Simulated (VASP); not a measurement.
# CdPbS2 (R-3m) in VASP: notebook, part 2 of 2

VASP 6.6.1. Earlier steps stand in the parts before.

### Step 3. Single point, PBEsol

INCAR reads:

```
ALGO     = Normal         # electronic algorithm
EDIFF    = 1E-6           # SCF threshold, eV
ENCUT    = 520            # plane-wave cutoff, eV
GGA      = PS             # functional
ISIF     = 2              # what is computed and relaxed
ISMEAR   = 0              # smearing method
LASPH    = T              # aspherical terms in the spheres
LCHARG   = F              # write CHGCAR
LREAL    = F              # projectors in reciprocal space
LWAVE    = F              # write WAVECAR
NBANDS   = 27             # bands
NELM     = 80             # most SCF steps
PREC     = Accurate       # precision mode
SIGMA    = 0.01           # smearing width, eV
```

KPOINTS reads:

```
k-points
0
Gamma
  6 6 6
```

POSCAR reads:

```
CdPbS2
1.0
    2.0392870000      1.1773830000      6.6225890000
   -2.0392870000      1.1773830000      6.6225890000
    0.0000000000     -2.3547660000      6.6225890000
Cd Pb S
1 1 2
Direct
    0.0000000000      0.0000000000      0.0000000000
    0.5000000000      0.5000000000      0.5000000000
    0.7412780000      0.7412780000      0.7412780000
    0.2587220000      0.2587220000      0.2587220000
```

Potentials or basis: VASP PAW PBE potentials, release 64 (Cd, Pb_d, S).

Command:

```
$ cat potpaw_PBE.64/Cd/POTCAR potpaw_PBE.64/Pb_d/POTCAR potpaw_PBE.64/S/POTCAR > POTCAR
$ mpirun -np 1 vasp_std > vasp.out
```

It took 3.2 min on 1 thread of Intel Xeon Platinum 8488C (Sapphire Rapids), shared host; peak memory 0.44 GiB.

It converged, with:

```
Free energy            : -16.0067 eV
Pressure               : -3.4 GPa
Largest force          : 0.021 eV/Å
Band gap on the k mesh : 0.87 eV (least direct gap 1.01 eV)
```

Forces in eV/Å, atoms in the order of the input:
```
Cd   0.000  0.000  0.000
Pb   0.000  0.000  0.000
S    0.000  0.000 -0.021
S    0.000  0.000  0.021
```

Stress tensor (GPa, compression positive):
```
-3.49  0.00  0.00
 0.00 -3.49  0.00
 0.00  0.00 -3.31
```

Levels at points of the mesh, in eV from the valence-band top:
```csv
k point,band 17,band 18,band 19,band 20,band 21,band 22
"(0.00, 0.00, 0.00)",-1.50,-0.99,-0.99,1.68,3.23,3.23
"(0.50, 0.00, 0.00)",-2.21,-1.93,-1.26,0.87,3.27,4.16
"(0.50, 0.50, 0.00)",-2.83,-0.99,-0.95,1.33,3.09,3.26
"(0.50, 0.50, 0.50)",-1.23,-1.23,0.00,1.01,3.89,3.89
```

Caveat: the cell stands under tension; the PAW data sets were made with another functional, which shifts forces and pressure a little; spin-orbit coupling is left out, which moves the levels of the heavy elements.

### Step 4. Single point, LDA

INCAR reads:

```
SYSTEM = CdPbS2
PREC = Accurate
ENCUT = 520
EDIFF = 1E-6
ISMEAR = 0
SIGMA = 0.01
LREAL = .False.
LASPH = .True.
NELM = 100
ALGO = Normal
ISIF = 2
LWAVE = .False.
LCHARG = .False.
GGA = CA
NBANDS = 27
```

KPOINTS reads:

```
regular mesh
0
Gamma
  6 6 6
  0 0 0
```

POSCAR is that of step 3.

Potentials or basis: VASP PAW LDA potentials, release 64 (Cd, Pb_d, S).

Command:

```
$ cat potpaw_LDA.64/Cd/POTCAR potpaw_LDA.64/Pb_d/POTCAR potpaw_LDA.64/S/POTCAR > POTCAR
$ mpirun -np 1 vasp_std > vasp.out
```

OUTCAR:

```text
SYSTEM = CdPbS2
   PREC = Accurate
   ENCUT = 520
   EDIFF = 1E-6
   ISMEAR = 0
   LREAL = .False.
   LASPH = .True.
   NELM = 100
   ISIF = 2
   GGA = CA

 ion  position               nearest neighbor table
   1  0.000  0.000  0.000-   3 2.78   3 2.78   4 2.78   4 2.78   3 2.78   4 2.78
   2  0.500  0.500  0.500-   4 2.98   4 2.98   3 2.98   3 2.98   4 2.98   3 2.98
   3  0.741  0.741  0.741-   1 2.78   1 2.78   1 2.78   2 2.98   2 2.98   2 2.98
   4  0.259  0.259  0.259-   1 2.78   1 2.78   1 2.78   2 2.98   2 2.98   2 2.98

  LATTYP: Found a trigonal (rhomboedric) cell.
 ALAT       =     7.0287699678
 COS(alpha) =     0.8316441974

  Lattice vectors:

 A1 = (   2.0392870000,   1.1773830000,   6.6225890000)
 A2 = (  -2.0392870000,   1.1773830000,   6.6225890000)
 A3 = (   0.0000000000,  -2.3547660000,   6.6225890000)

Analysis of symmetry for initial positions (statically):
=====================================================================
 Subroutine PRICEL returns:
 Original cell was already a primitive cell.

 Routine SETGRP: Setting up the symmetry group for a
 trigonal (rhombohedral) supercell.

 Subroutine GETGRP returns: Found 12 space group operations
[... 166 lines left out ...]
  free energy    TOTEN  =       -17.08598445 eV

  energy without entropy =      -17.08598445  energy(sigma->0) =      -17.08598445

 E-fermi :   4.1962     XC(G=0): -10.2441

 val. band max:        4.1476534737   @ k =   0.5000   0.5000   0.5000
 cond. band min:       4.9339749790   @ k =   0.5000  -0.0000   0.0000
 fundamental gap:      0.7863215054
 Fermi energy:         4.1961732409

 k-point     1 :       0.0000    0.0000    0.0000
  band No.  band energies     occupation
      1     -12.4611      2.00000
      2     -12.4611      2.00000
      3     -12.4396      2.00000
      4     -12.4120      2.00000
      5     -12.4120      2.00000
      6      -8.9667      2.00000
[... 709 lines left out ...]
     26      11.1378      0.00000
     27      12.2068      0.00000

 [... further k-points ...]
[... 5 lines left out ...]
  --------------------------------------------------------------------------------------
  -------------------------------------------------------------------------------------
  Total       -3.2338607     -3.2338613     -3.1062648     -0.0000000      0.0000000      0.0000000
  in kB      -54.3071141    -54.3071235    -52.1643616     -0.0000000      0.0000000      0.0000000
  external PRESSURE =     -53.5928664 kB  Pullay stress =       0.0000000 kB

 VOLUME and BASIS-vectors are now :
 -----------------------------------------------------------------------------
  energy-cutoff  :      520.00
  volume of cell :       95.41
      direct lattice vectors                 reciprocal lattice vectors
     2.039287000  1.177383000  6.622589000     0.245183733  0.141556882  0.050332783
    -2.039287000  1.177383000  6.622589000    -0.245183733  0.141556882  0.050332783
     0.000000000 -2.354766000  6.622589000     0.000000000 -0.283113764  0.050332783

 POSITION                                       TOTAL-FORCE (eV/Angst)
 -----------------------------------------------------------------------------------
      0.00000      0.00000      0.00000        -0.000000     -0.000000      0.000000
      0.00000      0.00000      9.93388         0.000000      0.000000      0.000000
      0.00000      0.00000     14.72754        -0.000000     -0.000000     -0.055389
      0.00000      0.00000      5.14023        -0.000000     -0.000000      0.055389
 -----------------------------------------------------------------------------------
    total drift:                                0.000000     -0.000000      0.000000

  FREE ENERGIE OF THE ION-ELECTRON SYSTEM (eV)
  ---------------------------------------------------
  free  energy   TOTEN  =       -17.0859844513 eV

  energy  without entropy=      -17.0859844513  energy(sigma->0) =      -17.08598445
```

It took 3.1 min on 1 thread of Intel Xeon Platinum 8488C (Sapphire Rapids), shared host; peak memory 0.35 GiB.

Results:

```yaml
Free_energy: -17.0860 eV
Pressure: -5.4 GPa
Largest_force: 0.055 eV/Å
Band_gap_on_the_k_mesh: 0.79 eV (least direct gap 0.95 eV)
```

Forces in eV/Å, atoms in the order of the input:
```
Cd   0.000  0.000  0.000
Pb   0.000  0.000  0.000
S    0.000  0.000 -0.055
S    0.000  0.000  0.055
```

Caveat: the cell stands under tension; spin-orbit coupling is left out, which moves the levels of the heavy elements. A k mesh can miss the band edges.

### Step 5. Overview

| level | potentials or basis | gap on the mesh (eV) | pressure (GPa) | largest force (eV/Å) |
| --- | --- | --- | --- | --- |
| BLYP | VASP PAW PBE potentials, release 64 (Cd, Pb_d, S) | 0.95 | 3.9 | 0.06 |
| PBEsol | VASP PAW PBE potentials, release 64 (Cd, Pb_d, S) | 0.87 | -3.4 | 0.02 |
| LDA | VASP PAW LDA potentials, release 64 (Cd, Pb_d, S) | 0.79 | -5.4 | 0.06 |

Alike in all rows: task single point; no spin polarisation; cell as given; k mesh 6 × 6 × 6; cutoff (eV) 520; smearing gaussian 0.01 eV.

Caveats: spin-orbit coupling is left out, which moves the levels of the heavy elements; the PAW data sets were made with another functional, which shifts forces and pressure a little (at least some runs); the cell stands under tension (at least some runs); the cell stands under pressure (at least some runs).

Total energies depend on the potentials used, so only differences within one code and one set of settings carry meaning.
